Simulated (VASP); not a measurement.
MoSe₂ (2H layered): computed properties

Computed with PBE GGA, VASP's PBE PAW potentials (set 64) (plane waves; VASP 6.6.1).

```yaml
space_group: P6_3/mmc (194)
cell: a = b = 3.320 Å, c = 14.041 Å, α = β = 90.00°, γ = 120.00°
volume_per_atom: 22.34 Å³/atom
band gap (over mesh and band path): 1.18 eV
smallest direct gap (over mesh and band path): 1.41 eV
band_edge_character: indirect, Γ to K-Γ at 0.44
density: 6.29 g/cm³
optical Γ-point spectrum: 13 (×2), 19, 162 (×2), 162 (×2), 235 (×2), 277 (×4), 342, 343 cm⁻¹
```

Space group P6₃/mmc (No. 194); a = 3.320 Å, b = 3.320 Å, c = 14.041 Å, α = 90.00°, β = 90.00°, γ = 120.00°

| atom | site | symmetry | x | y | z |
|---|---|---|---|---|---|
| Mo | 2c | -6m2 | 0.3333 | 0.6667 | 0.2500 |
| Se | 4f | 3m. | 0.6667 | 0.3333 | 0.1310 |

Measured: gap 1.09 eV (computed value off by +0.09 eV), as given by Li et al., (2013), arXiv:1302.0733; a 3.289 Å at 300 K (computed value off by +0.9 %), c 12.927 Å at 300 K (computed value off by +8.6 %), as given by arXiv:1605.07067. The calculation is for a static lattice, while the measured a, c hold thermal and zero-point effects, which are part of the difference. Most of the miss in c comes from PBE's lack of dispersion forces, which leaves the layers too far apart.  Without a dispersion term in the relaxation, distances and binding between the weakly bound layers, chains or molecules are unreliable, and so is what depends on them.

The compound is MoSe2 in the 2H layered structure. It was relaxed first, which changed the volume by +11 %. Symmetry was kept, so distortions that lower it aren't found.
